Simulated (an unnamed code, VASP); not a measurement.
# Cross-check of KFeSi between VASP and the unnamed code

One calculation is typed for both programs; each brings its own data sets and cutoff. How far apart do they land? The cell is invented: other elements were put on sites of a known structure type. It may not be a known or stable phase. The cell is taken from a series of runs on this material, whose earlier steps may have relaxed, scaled, displaced or heated it; both programs get it as it stands.

Calculated with the unnamed code; plane waves, with VASP 6.6.1 beside it; single point at PBE.

## Step 1: The structure

The structure is hexagonal, space group P-6m2 (No. 187). Conventional cell: a = 5.086 Å, b = 5.086 Å, c = 2.757 Å, α = 90.00°, β = 90.00°, γ = 120.00°. Nearest to K lie 2 K at 2.76 Å and 3 Si at 2.94 Å. Nearest to Fe lie 2 Fe at 2.76 Å. Nearest to Si lie 2 Si at 2.76 Å and 3 K at 2.94 Å. Farther neighbours are not listed.

Structure file:

```cif
data_structure
_symmetry_space_group_name_H-M 'P-6m2'
_symmetry_Int_Tables_number 187
_cell_length_a 5.0861
_cell_length_b 5.0861
_cell_length_c 2.7572
_cell_angle_alpha 90.000
_cell_angle_beta 90.000
_cell_angle_gamma 120.000
_cell_volume 61.77
loop_
_atom_site_label
_atom_site_type_symbol
_atom_site_symmetry_multiplicity
_atom_site_Wyckoff_symbol
_atom_site_fract_x
_atom_site_fract_y
_atom_site_fract_z
_atom_site_occupancy
K1 K 1 b 0.00000 0.00000 0.50000 1
Fe1 Fe 1 c 0.33333 0.66667 0.00000 1
Si1 Si 1 f 0.66667 0.33333 0.50000 1
```

## Step 2: unnamed code: single point, PBE

The unnamed code runs on its default PAW (the set named soft_2) files.

With cell and atoms fixed, the geometry can't cause a difference; cores, projectors, grids and the points listed under the comparison can.

The input, input.yaml:

```yaml
crystal:
  lattice:
    - [5.0860889941, 8.0e-10, 0.0]
    - [-2.5430444904, 4.4046822804, 0.0]
    - [0.0, 0.0, 2.75717208]
  atoms:
    - { symbol: K, position: [0.33333333, 0.66666667, 0.5] }
    - { symbol: Fe, position: [0.66666667, 0.33333333, 0.0], spin: 3.0 }
    - { symbol: Si, position: [0.0, 0.0, 0.5] }
hamiltonian:
  xc: pbe
  pseudopotentials: { kind: paw }
magnetization:
  spin_polarized: true
kpoints:
  mp_grid: { grid: [5, 5, 8] }
scf:
  occupations: { method: fermi_dirac, width: 0.05 }
  n_extra_bands: 7
output:
  forces: true
  stress: true
  eigenvalues: true
```

On the command line:

```sh
dft run input.yaml --threads 2 --pin off --max-ram 4608MiB --backend cpu --events-out ev --progress --plain --runs-dir out
```

Numbers of over 12 decimals in the logs are rounded to 6 here.

What it wrote:

```text
Warning: the atoms were moved onto the symmetric positions of the space group found under crystal.symmetry.tolerance 1.0e-5 (fractional; no operation is sought that the atoms, as they stand in a round, miss by more than twice it, and no atom is moved by as much as it), and the run uses the moved positions. Before a round's move an operation carried an atom to 5.09e-8 Å from where it should land, the largest such dist [...]
scf.n_extra_bands = 7 over 15 filled bands (N_el = 29.0): the run solves 22 bands
Engine: dft, aarch64-unknown-linux-gnu
Pseudopotentials: kind: paw
Pseudopotential: K, paw, valence charge 9, recommended cutoff 420 eV (normal), K.paw
Pseudopotential: Fe, paw, valence charge 16, recommended cutoff 420 eV (normal), Fe.paw
Pseudopotential: Si, paw, valence charge 4, recommended cutoff 420 eV (normal), Si.paw
Functional definition: PBE
  parameter kappa = 0.804
  parameter beta = 0.066725
  exchange = pbe_x(kappa = kappa, mu = beta*pi^2/3)
  correlation = pbe_c(beta = beta)
Crystal: 3 atoms, lattice volume = 61.768 Å³
Basis set: ecut = 420 eV, 1251 PW (Γ), exchange–correlation on 72×72×40 points (8 copies of the dense FFT grid, shifted against one another)
Bands: 22, of which v1, the nominal top of the filled ones, is band 15 counted from 1 (14 counted from 0)
Symmetry: 12 space group operations
Space group: P-6m2 (ITA 187), of the structure as read, at distance tolerance 4.0e-5 Å
Magnetic group: BNS 187.209 (UNI 1439), of the structure as read, at distance tolerance 4.0e-5 Å
k-points: 25 of 200 (time reversal used)
Non-local potential: K, projectors of the file, l = 0: 3, l = 1: 2, l = 2: 2
Non-local potential: Fe, projectors of the file, l = 0: 3, l = 1: 2, l = 2: 3, l = 3: 1
Non-local potential: Si, projectors of the file, l = 0: 2, l = 1: 2, l = 2: 2
PAW form: soft (Blöchl's): semilocal exchange-correlation on the pseudo side does not see the compensation charge
PAW one-centre angular grid: K, 110 points (default); XC on 64 Gauss nodes
PAW one-centre angular grid: Fe, 590 points (default); XC on 64 Gauss nodes
PAW one-centre angular grid: Si, 110 points (default); XC on 64 Gauss nodes
Initial density: superposition of atomic densities (chi_scale 0.1, normalization cell, long waves kept (reshape's long-wave potential 0.00 eV rms))
Starting moments: Σ|m| = 3 μB on 1 of 3 sites
Initial wavefunctions: pseudopotential atomic-orbital guess
[...]
SCF iter   3: F=—  HF=-6650.660621 eV  |F-HF|=—  |Δ(HF+E_count)|=   1.83e-1  Δρ=9.97e-3 (↑5.10e-3 ↓9.97e-3)  dr2=3.43e-2  dr2_m=2.54e-2  M=2.975 μB ∫|m|=3.316 μB  β_m=0.48  ethr=5.80e-4  ⟨swp⟩=2.7  Hψ=1830  notcnv=0  defer=51
SCF iter   4: F=—  HF=-6650.779314 eV  |F-HF|=—  |Δ(HF+E_count)|=   1.19e-1  Δρ=5.11e-3 (↑2.14e-3 ↓5.11e-3)  dr2=3.35e-2  dr2_m=2.14e-3  M=2.956 μB ∫|m|=3.249 μB  β_m=0.52  ethr=1.18e-4  ⟨swp⟩=2.3  Hψ=2198  notcnv=0  defer=54
SCF iter   5: F=—  HF=-6650.814771 eV  |F-HF|=—  |Δ(HF+E_count)|=   3.55e-2  Δρ=4.18e-3 (↑1.28e-3 ↓4.18e-3)  dr2=1.69e-2  dr2_m=1.55e-3  M=2.951 μB ∫|m|=3.237 μB  β_m=0.76  ethr=1.16e-4  ⟨swp⟩=2.1  Hψ=1489  notcnv=0  defer=54
SCF iter   6: F=—  HF=-6650.830731 eV  |F-HF|=—  |Δ(HF+E_count)|=   1.60e-2  Δρ=8.55e-4 (↑6.45e-4 ↓8.55e-4)  dr2=5.17e-4  dr2_m=2.36e-4  M=2.949 μB ∫|m|=3.227 μB  β_m=0.76  ethr=5.81e-5  ⟨swp⟩=2.0  Hψ=1775  notcnv=0  defer=56
SCF iter   7: F=—  HF=-6650.831002 eV  |F-HF|=—  |Δ(HF+E_count)|=   2.71e-4  Δρ=3.02e-4 (↑3.02e-4 ↓2.57e-4)  dr2=1.17e-4  dr2_m=1.00e-5  M=2.947 μB ∫|m|=3.227 μB  β_m=0.86  ethr=1.78e-6  ⟨swp⟩=2.2  Hψ=1889  notcnv=0  defer=55
SCF iter   8: F=—  HF=-6650.831003 eV  |F-HF|=—  |Δ(HF+E_count)|=   2.29e-7  Δρ=7.39e-5 (↑6.90e-5 ↓7.39e-5)  dr2=6.55e-6  dr2_m=1.20e-6  M=2.946 μB ∫|m|=3.227 μB  β_m=0.81  ethr=4.03e-7  ⟨swp⟩=2.2  Hψ=1431  notcnv=0  defer=55
SCF iter   9: F=—  HF=-6650.830976 eV  |F-HF|=—  |Δ(HF+E_count)|=   2.68e-5  Δρ=7.10e-5 (↑1.71e-5 ↓7.10e-5)  dr2=5.17e-6  dr2_m=6.10e-7  M=2.946 μB ∫|m|=3.227 μB  β_m=0.90  ethr=2.26e-8  ⟨swp⟩=2.1  Hψ=1587  notcnv=0  defer=55
SCF iter  10: F=—  HF=-6650.830976 eV  |F-HF|=—  |Δ(HF+E_count)|=   4.34e-7  Δρ=4.42e-5 (↑1.45e-5 ↓4.42e-5)  dr2=2.10e-6  dr2_m=1.67e-7  M=2.947 μB ∫|m|=3.227 μB  β_m=0.87  ethr=1.78e-8  ⟨swp⟩=1.0  Hψ=1102  notcnv=0  defer=55
SCF iter  11: F=—  HF=-6650.830976 eV  |F-HF|=—  |Δ(HF+E_count)|=   3.29e-8  Δρ=1.65e-5 (↑1.40e-5 ↓1.65e-5)  dr2=5.07e-7  dr2_m=6.42e-9  M=2.946 μB ∫|m|=3.227 μB  β_m=0.68  ethr=7.24e-9  ⟨swp⟩=2.1  Hψ=1396  notcnv=0  defer=55
SCF iter  12: F=—  HF=-6650.830976 eV  |F-HF|=—  |Δ(HF+E_count)|=   5.89e-8  Δρ=6.23e-6 (↑5.18e-6 ↓6.23e-6)  dr2=7.37e-8  dr2_m=1.72e-9  M=2.946 μB ∫|m|=3.227 μB  β_m=0.83  ethr=1.75e-9  ⟨swp⟩=1.7  Hψ=1211  notcnv=0  defer=55
[...]
SCF 1 converged in 13 iterations: F = -6650.830976 eV  dr2 = 1.99e-8
  greatest PAW one-centre occupation: 1.004 electrons in one spin orbital (limit 2), on the Fe atom at site 1 (counted from 0), in its partial waves of l = 1
Symmetry: 4 space group operations
k-points: 45 of 200 (time reversal used)
Initial density: read from a saved state, or passed on in memory by an earlier SCF of this step, an earlier step, the calling program or the single point that the run made first
Starting moments: Σ|m| = 3 μB on 1 of 3 sites; this step starts from the density that it was given
Initial wavefunctions: those read from a saved state, or passed on in memory by an earlier step or the calling program
[...]
preconditioner: auto → none  [metal: Δε(μ)=0.023 eV  Ē_g=9.976 eV  σ=0.050 eV  W_gap=0.11  n_scr=8 (ndim 8)  ℏωp=20.6 eV  f_vac=0.000  D(μ)=4.35/eV (n_scr^D=44)]
[...]
SCF iter   6: F=-6650.872901 eV  HF=-6650.872901 eV  |F-HF|=9.90e-10  |Δ(HF+E_count)|=   2.42e-8  Δρ=1.01e-6 (↑1.01e-6 ↓6.88e-7)  dr2=9.12e-10  dr2_m=4.66e-11  M=2.948 μB ∫|m|=3.213 μB  ethr=2.22e-10  ⟨swp⟩=1.0  Hψ=5132  notcnv=0
SCF iter   7: F=-6650.872901 eV  HF=-6650.872901 eV  |F-HF|=9.55e-10  |Δ(HF+E_count)|=  1.46e-11  Δρ=1.00e-6 (↑1.00e-6 ↓6.70e-7)  dr2=8.83e-10  dr2_m=4.75e-11  M=2.948 μB ∫|m|=3.213 μB  ethr=3.14e-12  ⟨swp⟩=1.0  Hψ=6259  notcnv=0
SCF 2 converged in 7 iterations: F = -6650.872901 eV  dr2 = 8.83e-10
iter 1 solved again at ethr=3.04e-12 eV; its pass at ethr=3.10e-3 eV (dr2=8.82e-10 eV) is discarded
SCF iter   1: F=—  HF=-6650.872901 eV  |F-HF|=—  |Δ(HF+E_count)|=         —  Δρ=1.00e-6 (↑1.00e-6 ↓6.70e-7)  dr2=8.82e-10  dr2_m=4.76e-11  M=2.948 μB ∫|m|=3.213 μB  β_m=0.30  ethr=3.04e-12  ⟨swp⟩=1.3  Hψ=9167  notcnv=0
preconditioner: auto → none  [metal: Δε(μ)=0.051 eV  Ē_g=9.997 eV  σ=0.050 eV  W_gap=0.25  n_scr=8 (ndim 8)  ℏωp=20.6 eV  f_vac=0.000  D(μ)=1.89/eV (n_scr^D=8)]
SCF iter   2: F=-6650.872901 eV  HF=-6650.872901 eV  |F-HF|=1.85e-9  |Δ(HF+E_count)|=  2.00e-11  Δρ=1.25e-6 (↑4.73e-7 ↓1.25e-6)  dr2=2.18e-9  dr2_m=1.41e-10  M=2.948 μB ∫|m|=3.213 μB  ethr=3.04e-12  ⟨swp⟩=4.3  Hψ=5172  notcnv=0
SCF 3 converged in 2 iterations: F = -6650.872901 eV  dr2 = 2.18e-9
Symmetry: 2 space group operations
k-points: 65 of 200 (time reversal used)
iter 1 solved again at ethr=7.54e-12 eV; its pass at ethr=3.45e-6 eV (dr2=2.19e-9 eV) is discarded
SCF iter   1: F=—  HF=-6650.872901 eV  |F-HF|=—  |Δ(HF+E_count)|=         —  Δρ=1.25e-6 (↑4.75e-7 ↓1.25e-6)  dr2=2.19e-9  dr2_m=1.41e-10  M=2.948 μB ∫|m|=3.213 μB  ethr=7.54e-12  ⟨swp⟩=1.0  Hψ=16485  notcnv=0
SCF iter   2: F=—  HF=-6650.892421 eV  |F-HF|=—  |Δ(HF+E_count)|=   1.95e-2  Δρ=1.22e-2 (↑5.67e-3 ↓1.22e-2)  dr2=1.90e-1  dr2_m=7.76e-3  M=2.966 μB ∫|m|=3.282 μB  ethr=3.45e-6  ⟨swp⟩=1.0  Hψ=16245  notcnv=0
SCF iter   3: F=—  HF=-6650.872195 eV  |F-HF|=—  |Δ(HF+E_count)|=   2.02e-2  Δρ=6.17e-4 (↑6.17e-4 ↓4.67e-4)  dr2=2.87e-4  dr2_m=5.56e-5  M=2.948 μB ∫|m|=3.211 μB  ethr=3.45e-6  ⟨swp⟩=1.0  Hψ=8926  notcnv=0
SCF iter   4: F=—  HF=-6650.872897 eV  |F-HF|=—  |Δ(HF+E_count)|=   7.02e-4  Δρ=2.61e-5 (↑1.56e-5 ↓2.61e-5)  dr2=4.37e-7  dr2_m=7.11e-8  M=2.948 μB ∫|m|=3.213 μB  ethr=1.75e-6  ⟨swp⟩=1.0  Hψ=7146  notcnv=0
an SCF along what the orbitals of the run's state read of its open shells (or to have them read: on a GPU, or by another smearing), with 10 of the crystal's symmetry operations given up (65 k-points in place of 25), reached no lower state that the run goes on to. This is no proof of a minimum
SCF converged after 2 iterations
Magnetization: 2.9482 μB (15.9741 up, 13.0259 down)
Absolute magnetization: 3.2142 μB (∫|ρ↑−ρ↓|, with the PAW one-centre terms)
Spin contamination: 0.1433 ħ² per cell (⟨S²⟩ above its minimum at these occupations)
Per-site moments (μB) at R_I (Å): [(-0.00728158, 1.137333), (2.948321, 1.137333), (-0.026676, 1.137333)]
Free energy (F): -6650.872901 eV
Harris-Foulkes:  -6650.872901 eV  (|F-HF|=1.85e-9)
Internal energy: -6650.856742 eV  (E = F + TS)
E sigma→0 (E₀):  -6650.864822 eV
Entropy (-TS):   -0.016159 eV (-5.386 meV/atom)
Fermi energy:    8.757844 eV
--- Per-component energies (eV) ---
  E_band       = -425.283213
  E_kinetic    = 638.556446
  E_local      = -3819.942600  (includes V_loc(G=0)·N_el)
  E_nonlocal   = 267.275696
  E_hartree    = 1593.144435
  E_xc         = -304.267644
  E_vxc        = -358.027974  (∫ρ·V_xc dr)
  E_paw        = -2666.262824  (= ΣΔE_a)
  E_vpaw       = -339.431286  (= ΣTr[D̂ρ^β])
  E_aug_tail   = 0.000861  (compensation charges beyond the density's cutoff)
  E_ewald      = -2359.361113
  E_smearing   = -0.016159  (= −TS)
  E_closure    = -0.000000  (closes the sum)
  Σ components = -6650.872901   (vs F -6650.872901, Δ=0.00e0)
--- Forces (eV/Å), atoms counted from 1 ---
  atom   1  K     -0.00000000    -0.09735809     0.00000000
  atom   2  Fe     0.00000000     0.07133648     0.00000000
  atom   3  Si     0.00000000     0.02601841     0.00000000
  max |Σ_I F_I| component: 3.20e-6 eV/Å
--- Stress (GPa, compression-positive) ---
        1.079894       0.000000       0.000000
        0.000000       1.536611       0.000000
        0.000000       0.000000      -2.756763
  P = ⅓ Tr σ = -0.0468 GPa (-0.468 kbar)
--- Band table (eV; the first three rows and the last of 90) ---
  k-point 0 ↑: bands = [... 11 lower, 5.8350, 6.6553, 6.7102, 7.2346, 7.5325, 7.6234, 11.8568, 11.9497, ... 3 higher]
  k-point 1 ↑: bands = [... 11 lower, 5.8934, 6.3791, 6.5451, 7.6049, 7.7898, 7.8394, 11.9872, 12.0815, ... 3 higher]
  k-point 2 ↑: bands = [... 11 lower, 6.0222, 6.3167, 6.4737, 8.3826, 8.4581, 8.5083, 10.1950, 12.1494, ... 3 higher]
  k-point 44 ↓: bands = [... 11 lower, 8.2754, 8.5165, 8.7019, 9.2064, 9.6213, 10.9634, 11.0467, 11.4046, ... 3 higher]
```

The job ended after 46 s (2 threads of Arm Neoverse V2, shared host; peak memory 0.71 GiB).

The column dr2 measures how far the density is from self-consistency, as an energy; F and HF (Harris–Foulkes) agree once it is small.

The run ends at a pressure of -0.05 GPa, with forces up to 0.097 eV/Å.

(Part 1 of 2 ends here.)

[Lines on the potential files, build, host, timing and source positions are cut from VASP's logs without a mark.]

[Logs are printed without paths, hosts, clocks, repeated set-up lines and the standing remarks that a program may print on its own settings, such as how far it seeks lower states.]

[Hosts, paths, dates, database ids (printed as entryN), source tags and the programs' standing remarks are cut or masked in the printed files.]
